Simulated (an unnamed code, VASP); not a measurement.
# Cross-check of YSi2Ni2 between VASP and the unnamed code, part 2 of 2

Aim: how closely do two programs agree when they are given the same cell, functional and k mesh? The cell is taken from a series of VASP runs on this material, whose earlier steps may have relaxed, scaled or displaced it; both programs get it as it stands.

VASP 6.6.1 and the unnamed code.

So far: Starting point; VASP: relaxation of cell and atoms, PBEsol.

## Step 3: unnamed code: relaxation of cell and atoms, PBEsol

Level of this step: the unnamed code beside VASP: Kohn-Sham DFT, plane waves, PBEsol (unnamed code).

The unnamed code runs on its default PAW (the set named soft_2) files.

The same cell, functional, mesh and smearing now go to the unnamed code, which takes its cutoff from its data sets.

input.yaml

```yaml
crystal:
  lattice:
    - [-1.9627919487, 1.9627919487, 4.7234243003]
    - [1.9627919487, -1.9627919487, 4.7234243003]
    - [1.9627919487, 1.9627919487, -4.7234243003]
  atoms:
    - { symbol: "Y", position: [0.0, 0.0, 0.0] }
    - { symbol: Ni, position: [0.25, 0.75, 0.5], spin: 1.0 }
    - { symbol: Ni, position: [0.75, 0.25, 0.5], spin: 1.0 }
    - { symbol: Si, position: [0.6273899107, 0.6273899107, 0.0] }
    - { symbol: Si, position: [0.3726100893, 0.3726100893, 0.0] }
hamiltonian:
  xc: pbesol
  pseudopotentials: { kind: paw }
magnetization:
  spin_polarized: true
kpoints:
  mp_grid: { grid: [10, 10, 10] }
scf:
  occupations: { method: methfessel_paxton, width: 0.15 }
relax:
  f_tol: 0.01
  max_steps: 60
  cell: { stress_tol: 0.05 }
output:
  forces: true
  stress: true
```

On the command line:

```bash
$ dft run input.yaml --threads 4 --pin off --max-ram 9216MiB --backend cpu --events-out ev --progress --plain --runs-dir out
```

Numbers of over 12 decimals in the logs are rounded to 6 here.

What it wrote:

```text
Engine: dft, x86_64-unknown-linux-gnu
Pseudopotentials: kind: paw
Pseudopotential: Y, paw, valence charge 11, recommended cutoff 420 eV (normal), Y.paw
Pseudopotential: Ni, paw, valence charge 18, recommended cutoff 420 eV (normal), Ni.paw
Pseudopotential: Si, paw, valence charge 4, recommended cutoff 420 eV (normal), Si.paw
Functional definition: PBEsol
  exchange = pbesol_x
  correlation = pbesol_c
Crystal: 5 atoms, lattice volume = 72.789 Å³
Basis set: ecut = 420 eV, 1435 PW (Γ), exchange–correlation on 80×80×80 points (8 copies of the dense FFT grid, shifted against one another)
Bands: 35, of which v1, the nominal top of the filled ones, is band 28 counted from 1 (27 counted from 0)
Symmetry: 16 space group operations
Space group: I4/mmm (ITA 139), of the structure as read, at distance tolerance 4.2e-5 Å
Magnetic group: BNS 139.531 (UNI 1191), of the structure as read, at distance tolerance 4.2e-5 Å
k-points: 102 of 1000
Non-local potential: Y, projectors of the file, l = 0: 3, l = 1: 2, l = 2: 2, l = 3: 1
Non-local potential: Ni, projectors of the file, l = 0: 3, l = 1: 2, l = 2: 3, l = 3: 1
Non-local potential: Si, projectors of the file, l = 0: 2, l = 1: 2, l = 2: 2
PAW form: soft (Blöchl's): semilocal exchange-correlation on the pseudo side does not see the compensation charge
PAW frozen core: Y, regenerated for the run's functional, and the local potential with it (the file was generated under x = pbe(κ = 0.804, μ = 0.219515), c = pbe(β = 0.066725))
PAW frozen core: Ni, regenerated for the run's functional, and the local potential with it (the file was generated under x = pbe(κ = 0.804, μ = 0.219515), c = pbe(β = 0.066725))
PAW frozen core: Si, regenerated for the run's functional, and the local potential with it (the file was generated under x = pbe(κ = 0.804, μ = 0.219515), c = pbe(β = 0.066725))
PAW one-centre angular grid: Y, 590 points (default); XC on 64 Gauss nodes
PAW one-centre angular grid: Ni, 590 points (default); XC on 64 Gauss nodes
PAW one-centre angular grid: Si, 110 points (default); XC on 64 Gauss nodes
Initial density: superposition of atomic densities (chi_scale 0.1, normalization cell, long waves kept (reshape's long-wave potential 0.00 eV rms))
Starting moments: Σ|m| = 2 μB on 2 of 5 sites
Initial wavefunctions: pseudopotential atomic-orbital guess
Functional: x = pbesol(κ = 0.804, μ = 0.123457), c = pbesol(β = 0.046)
SCF iter   1: F=—  HF=-16654.201036 eV  |F-HF|=—  |Δ(HF+E_count)|=         —  Δρ=8.96e-2 (↑8.96e-2 ↓7.97e-2)  dr2=1.52e1  dr2_m=1.26e-1  M=1.565 μB ∫|m|=1.794 μB  β_m=0.30  ethr=3.10e-3  ⟨swp⟩=5.5  Hψ=27328  notcnv=0
Mixer restart at iter 1: flushing history
preconditioner: auto → Kerker (q_TF=auto, 2.604 Å⁻¹)  [metal: Δε(μ)=0.001 eV  Ē_g=9.706 eV  σ=0.150 eV  W_gap=0.01  n_scr=22 (ndim 8)  ℏωp=26.5 eV  f_vac=0.000  D(μ)=2.00/eV (n_scr^D=10)]
spin=Collinear: Kerker preconditioning applied to the charge; magnetization (m = ρ↑ − ρ↓) channel mixes plain (no charge-response kernel on spin).
SCF iter   2: F=—  HF=-16649.096317 eV  |F-HF|=—  |Δ(HF+E_count)|=    5.10e0  Δρ=3.63e-2 (↑1.40e-2 ↓3.63e-2)  dr2=6.17e-1  dr2_m=1.76e-1  M=1.343 μB ∫|m|=1.484 μB  β_m=0.28  ethr=3.10e-3  ⟨swp⟩=3.1  Hψ=16469  notcnv=0  defer=370
SCF iter   3: F=—  HF=-16650.053759 eV  |F-HF|=—  |Δ(HF+E_count)|=   9.57e-1  Δρ=2.52e-2 (↑1.28e-2 ↓2.52e-2)  dr2=2.02e-1  dr2_m=1.76e-1  M=1.270 μB ∫|m|=1.400 μB  β_m=0.64  ethr=1.12e-3  ⟨swp⟩=2.0  Hψ=12468  notcnv=0  defer=377
SCF iter   4: F=—  HF=-16652.368512 eV  |F-HF|=—  |Δ(HF+E_count)|=         —  Δρ=7.16e-2 (↑1.69e-2 ↓7.16e-2)  dr2=2.02e0  dr2_m=1.27e0  M=0.244 μB ∫|m|=0.353 μB  β_m=0.64  ethr=3.67e-4  ⟨swp⟩=2.1  Hψ=13127  notcnv=0  defer=378
Mixer restart at iter 4: flushing history
SCF iter   5: F=—  HF=-16653.138994 eV  |F-HF|=—  |Δ(HF+E_count)|=   7.70e-1  Δρ=4.68e-2 (↑4.68e-2 ↓1.14e-2)  dr2=1.01e0  dr2_m=2.71e-1  M=0.170 μB ∫|m|=0.247 μB  β_m=0.63  ethr=3.67e-4  ⟨swp⟩=3.2  Hψ=17081  notcnv=0  defer=379
SCF iter   6: F=—  HF=-16652.936134 eV  |F-HF|=—  |Δ(HF+E_count)|=   2.03e-1  Δρ=4.68e-2 (↑1.71e-2 ↓4.68e-2)  dr2=2.22e0  dr2_m=1.54e-1  M=0.064 μB ∫|m|=0.121 μB  β_m=0.54  ethr=3.67e-4  ⟨swp⟩=2.6  Hψ=15992  notcnv=0  defer=390
SCF iter   7: F=—  HF=-16652.643457 eV  |F-HF|=—  |Δ(HF+E_count)|=   2.93e-1  Δρ=3.48e-3 (↑3.48e-3 ↓2.46e-3)  dr2=1.40e-2  dr2_m=2.25e-4  M=0.004 μB ∫|m|=0.021 μB  β_m=0.77  ethr=3.67e-4  ⟨swp⟩=2.4  Hψ=15493  notcnv=0  defer=376
SCF iter   8: F=—  HF=-16652.656149 eV  |F-HF|=—  |Δ(HF+E_count)|=   1.27e-2  Δρ=3.21e-3 (↑2.69e-3 ↓3.21e-3)  dr2=1.82e-2  dr2_m=5.27e-5  M=-0.002 μB ∫|m|=0.004 μB  β_m=0.77  ethr=2.54e-5  ⟨swp⟩=2.0  Hψ=10971  notcnv=0  defer=368
SCF iter   9: F=—  HF=-16652.657056 eV  |F-HF|=—  |Δ(HF+E_count)|=   9.06e-4  Δρ=7.69e-4 (↑7.69e-4 ↓3.93e-4)  dr2=6.81e-4  dr2_m=2.44e-5  M=0.002 μB ∫|m|=0.003 μB  β_m=0.74  ethr=2.54e-5  ⟨swp⟩=2.0  Hψ=9166  notcnv=0  defer=369
SCF iter  10: F=—  HF=-16652.656947 eV  |F-HF|=—  |Δ(HF+E_count)|=   1.08e-4  Δρ=7.55e-5 (↑7.02e-5 ↓7.55e-5)  dr2=7.89e-6  dr2_m=2.94e-7  M=0.000 μB ∫|m|=0.001 μB  β_m=0.87  ethr=1.24e-6  ⟨swp⟩=2.0  Hψ=9290  notcnv=0  defer=370
[...]
SCF iter  14: F=—  HF=-16652.639772 eV  |F-HF|=—  |Δ(HF+E_count)|=   6.50e-6  S|Δr|=    0.00e0  Δρ=1.77e-5 (↑1.77e-5 ↓1.45e-5)  dr2=4.04e-7  dr2_m=4.60e-9  M=0.000 μB ∫|m|=0.000 μB  β_m=0.75  ethr=1.43e-8  ⟨swp⟩=2.0  Hψ=9655  notcnv=0  defer=370
SCF iter  15: F=—  HF=-16652.639772 eV  |F-HF|=—  |Δ(HF+E_count)|=   2.63e-9  S|Δr|=    0.00e0  Δρ=7.28e-6 (↑7.28e-6 ↓5.19e-6)  dr2=7.93e-8  dr2_m=8.52e-10  M=0.000 μB ∫|m|=0.000 μB  β_m=0.82  ethr=1.82e-10  ⟨swp⟩=2.8  Hψ=26247  notcnv=0
SCF iter  16: F=—  HF=-16652.639772 eV  |F-HF|=—  |Δ(HF+E_count)|=   6.30e-9  S|Δr|=    0.00e0  Δρ=3.45e-6 (↑2.34e-6 ↓3.45e-6)  dr2=1.81e-8  dr2_m=2.22e-10  M=0.000 μB ∫|m|=0.000 μB  β_m=0.91  ethr=1.44e-10  ⟨swp⟩=3.1  Hψ=19268  notcnv=0
SCF iter  17: F=-16652.639772 eV  HF=-16652.639772 eV  |F-HF|=5.91e-9  |Δ(HF+E_count)|=  2.98e-10  S|Δr|=    0.00e0  Δρ=1.88e-6 (↑1.35e-6 ↓1.88e-6)  dr2=5.24e-9  dr2_m=4.90e-11  M=0.000 μB ∫|m|=0.000 μB  ethr=3.29e-11  ⟨swp⟩=2.9  Hψ=13872  notcnv=0
WARN: the starting moments were not kept: the SCF closed with an absolute magnetisation of 8.9e-6 μB, where they sum to 2 μB in size (2 sites). That is at most 0.1 of that sum. Measured as dr2_m measures the in/out step, that magnetisation stands 6.8e-11 eV from none, at or under the dr2_threshold of 1.0e-7 eV: it is no larger than a step whose dr2_m would equal this threshold. The system may hold no moment; this SCF [...]
SCF 1 converged in 17 iterations: F = -16652.639772 eV  dr2 = 5.24e-9
  greatest PAW one-centre occupation: 1.001 electrons in one spin orbital (limit 2), on the Ni atom at site 2 (counted from 0), in its partial waves of l = 1
relax step   1: F+E_penalty+E_count = -16652.63977192 eV  Δ(F+E_penalty+E_count) = +0.000e0 eV  max|allowed force component| = 1.736e-2 eV/Å  Δτ_max = 0.0000 Å  P = -0.088 GPa  Ω = 72.789 Å³  (17 SCF iters, dr2 threshold 1.00e-7 eV, accepted)
[...]
relax step   2: F+E_penalty+E_count = -16652.63985067 eV  Δ(F+E_penalty+E_count) = -7.875e-5 eV  max|allowed force component| = 9.302e-3 eV/Å  Δτ_max = 0.0002 Å  P = -0.029 GPa  Ω = 72.760 Å³  energy of the carried Pulay correction = +6.549e-6 eV  (7 SCF iters, dr2 threshold 7.44e-8 eV, accepted)
[...]
relax step   3: F+E_penalty+E_count = -16652.63986087 eV  Δ(F+E_penalty+E_count) = -1.020e-5 eV  max|allowed force component| = 1.513e-3 eV/Å  Δτ_max = 0.0002 Å  P = -0.006 GPa  Ω = 72.751 Å³  energy of the carried Pulay correction = +8.433e-6 eV  (5 SCF iters, dr2 threshold 7.00e-9 eV, accepted)
[...]
relax step   4: F+E_penalty+E_count = -16652.63985495 eV  Δ(F+E_penalty+E_count) = +5.914e-6 eV  max|allowed force component| = 1.498e-3 eV/Å  Δτ_max = 0.0000 Å  P = -0.006 GPa  Ω = 72.751 Å³  stress off target by 8.49e-3 GPa  SCF on the basis re-selected at this cell (its energy is not comparable with the rows above)  (6 SCF iters)
basis re-selected at this cell: Δ(F+E_penalty+E_count) = +5.914e-6 eV, ΔP = +0.000 GPa vs the last step (what re-selecting the basis moved, of the pressure what is left beyond the Pulay correction that the steps carried, after the strain that the cell walked since its last selection, with what the two solves' SCF thresholds leave and, on support functions, any second-order correction that the steps lacked; it is no m [...]
SCF converged after 6 iterations
Stability not checked: this state was not tested for a lower state beside it, because cold or Methfessel-Paxton smearing, or corrected tetrahedra, fill the levels in a way that the test cannot read (fill_not_monotonic; see scf.lower_state_search)
Magnetization: 0.0000 μB (27.5000 up, 27.5000 down)
Absolute magnetization: 0.0000 μB (∫|ρ↑−ρ↓|, with the PAW one-centre terms)
Spin contamination: 0.0000 ħ² per cell (⟨S²⟩ above its minimum at these occupations)
Per-site moments (μB) at R_I (Å): [(1.4211131432824343e-8, 1.247397), (1.1602160950419026e-7, 0.939820), (1.1602160942660774e-7, 0.939820), (1.5429986296819785e-9, 0.939820), (1.542998657848283e-9, 0.939820)]
Free energy (F): -16652.639855 eV
Harris-Foulkes:  -16652.639855 eV  (|F-HF|=3.64e-12)
Internal energy: -16652.638580 eV  (E = F + TS)
E sigma→0 (E₀):  -16652.639536 eV
Entropy (-TS):   -0.001275 eV (-0.255 meV/atom)
Fermi energy:    13.654135 eV
--- Per-component energies (eV) ---
  E_band       = -741.719653
  E_kinetic    = 964.259777
  E_local      = -10132.589966  (includes V_loc(G=0)·N_el)
  E_nonlocal   = 1374.877708
  E_hartree    = 4340.112709
  E_xc         = -456.597406
  E_vxc        = -519.153016  (∫ρ·V_xc dr)
  E_paw        = -6962.550776  (= ΣΔE_a)
  E_vpaw       = -1109.340754  (= ΣTr[D̂ρ^β])
  E_aug_tail   = 0.001030  (compensation charges beyond the density's cutoff)
  E_ewald      = -5780.758129
  E_core_change = 0.606472  (= ΣΔE_core)
  E_smearing   = -0.001275  (= −TS)
  E_closure    = -0.000000  (closes the sum)
  Σ components = -16652.639855   (vs F -16652.639855, Δ=0.00e0)
--- Forces (eV/Å), atoms counted from 1 ---
  atom   1  Y     -0.00000000    -0.00000000    -0.00000000
  atom   2  Ni     0.00000000     0.00000000     0.00000000
  atom   3  Ni    -0.00000000    -0.00000000     0.00000000
  atom   4  Si     0.00000000    -0.00000000     0.00149815
  atom   5  Si     0.00000000    -0.00000000    -0.00149815
  max |Σ_I F_I| component: 5.55e-17 eV/Å
--- Stress (GPa, compression-positive) ---
       -0.005025       0.000000       0.000000
        0.000000      -0.005025      -0.000000
        0.000000       0.000000      -0.008489
  P = ⅓ Tr σ = -0.0062 GPa (-0.062 kbar)
--- Relaxed structure (3 steps of the walk, 3 accepted, 1 SCFs on fresh bases) ---
  F+E_penalty+E_count = -16652.63985495 eV   max|allowed force component| = 1.498e-3 eV/Å   (the final SCF, on the basis selected at the relaxed cell)
  cell:  # Å, volume = 72.7514 Å³
    - [-1.961275, 1.961275, 4.728292]
    - [1.961275, -1.961275, 4.728292]
    - [1.961275, 1.961275, -4.728292]
  atoms:
    - { symbol: Y, position: [0, 0, 0] }
    - { symbol: Ni, position: [0.250000, 0.75, 0.500000] }
    - { symbol: Ni, position: [0.75, 0.250000, 0.500000] }
    - { symbol: Si, position: [0.627394, 0.627394, 0] }
    - { symbol: Si, position: [0.372606, 0.372606, 0] }
```

It took 35 s on 4 threads of Intel Xeon Platinum 8375C at 2.90GHz (Ice Lake), shared host; peak memory 0.83 GiB; 2.1 min of CPU time.

## Step 4: Comparison

Known differences besides the potentials themselves: both relaxations stop at a tolerance, which leaves soft axes loose, and VASP keeps its plane-wave basis; the data sets hold 55 valence electrons in the unnamed code (default PAW (the set named soft_2) files) and 39 in VASP; the cutoff is 420 eV in the unnamed code and 450 eV in VASP; the unnamed code makes its cores anew for this functional, VASP keeps those of its PBE data sets; the unnamed code adds a Pulay correction to the stress that steers its cell, VASP none. Total energies have different zeros and are not compared.

The two programs side by side:

```csv
quantity,unnamed code,VASP,difference
volume (Å³),72.75,72.78,-0.04 %
"edge a after relaxation, in the typed setting (Å)",5.482,5.479,+0.06 %
```

The walks stopped with -0.01 GPa left in the unnamed code and 0.00 GPa in VASP; each walk ends within a tolerance, so the volume difference is uncertain by about these residues over the bulk modulus, most in soft cells.

## Step 5: Results

| Quantity | Value |
| --- | --- |
| difference in edge a after relaxation, in the typed setting (relaxation of cell and atoms, PBEsol) | 0.060 % |

In words: The difference in edge a after relaxation, in the typed setting is 0.060 % (relaxation of cell and atoms, PBEsol), within the 1.2 % picked in this series as the mark of a large difference, as far as the stopping tolerances let one tell. How closely two codes agree says nothing of how well the functional describes the real material.

[Lines on the potential files, build, host, timing and source positions are cut from VASP's logs without a mark.]

[Logs are printed without paths, hosts, clocks, repeated set-up lines and the standing remarks that a program may print on its own settings, such as how far it seeks lower states.]

[Hosts, paths, dates, database ids (printed as entryN), source tags and the programs' standing remarks are cut or masked in the printed files.]
